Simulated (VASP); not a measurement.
Here is a VASP 6.6.1 calculation.

The input INCAR:

```
  ALGO = Fast
  EDIFF = 1E-7
  ENCUT = 520
  GGA = CA
  ISIF = 2
  ISMEAR = 0
  ISPIN = 2
  LASPH = T
  LCHARG = T
  LELF = T
  LMAXMIX = 4
  LORBIT = 11
  LREAL = F
  LVHAR = T
  LWAVE = F
  MAGMOM = 2 0 0 0
  NBANDS = 29
  NELM = 150
  PREC = Accurate
  SIGMA = 0.05
```

Contents of KPOINTS:

```
k-points
0
Gamma
  7 7 4
```

The input POSCAR:

```
CuAgO2
1.0
    3.0378005600     -1.4044002600      0.0000000000
    3.0378005600      1.4044002600      0.0000000000
   -1.8135303300      0.0000000000      5.5857810300
Cu Ag O
1 1 2
Direct
    0.5000000000      0.5000000000      0.5000000000
    0.0000000000      0.0000000000      0.0000000000
    0.1457000000      0.1457000000      0.6990000000
    0.8543000000      0.8543000000      0.3010000000
```

Potentials or basis: VASP PAW LDA potentials, release 64 (Cu, Ag, O).

Run with:

```console
$ cat potpaw_LDA.64/Cu/POTCAR potpaw_LDA.64/Ag/POTCAR potpaw_LDA.64/O/POTCAR > POTCAR
$ mpirun -np 1 vasp_std > vasp.out
```

Predict the pressure.

-9.4 GPa.

Predict the band gap on the k mesh.

none (metal or under the smearing width).

Predict the net moment.

0.00 μB per cell.

Forces in eV/Å, atoms in the order of the input:
```
Cu   0.000  0.000  0.000
Ag   0.000  0.000  0.000
O   -0.426  0.000  0.284
O    0.426  0.000 -0.284
```

Caveat: semilocal functionals often make such compounds metallic where correlation or magnetic order opens a gap, which also shifts bond lengths. With open d or f shells a metallic result of LDA can be an artefact of self-interaction; +U or a hybrid may open a gap.

The LDA single point behind this (4 atoms in its input) took 2 min of wall time on one MPI rank of Intel Xeon 6975P-C (Granite Rapids). The host was shared, so the time is rough.
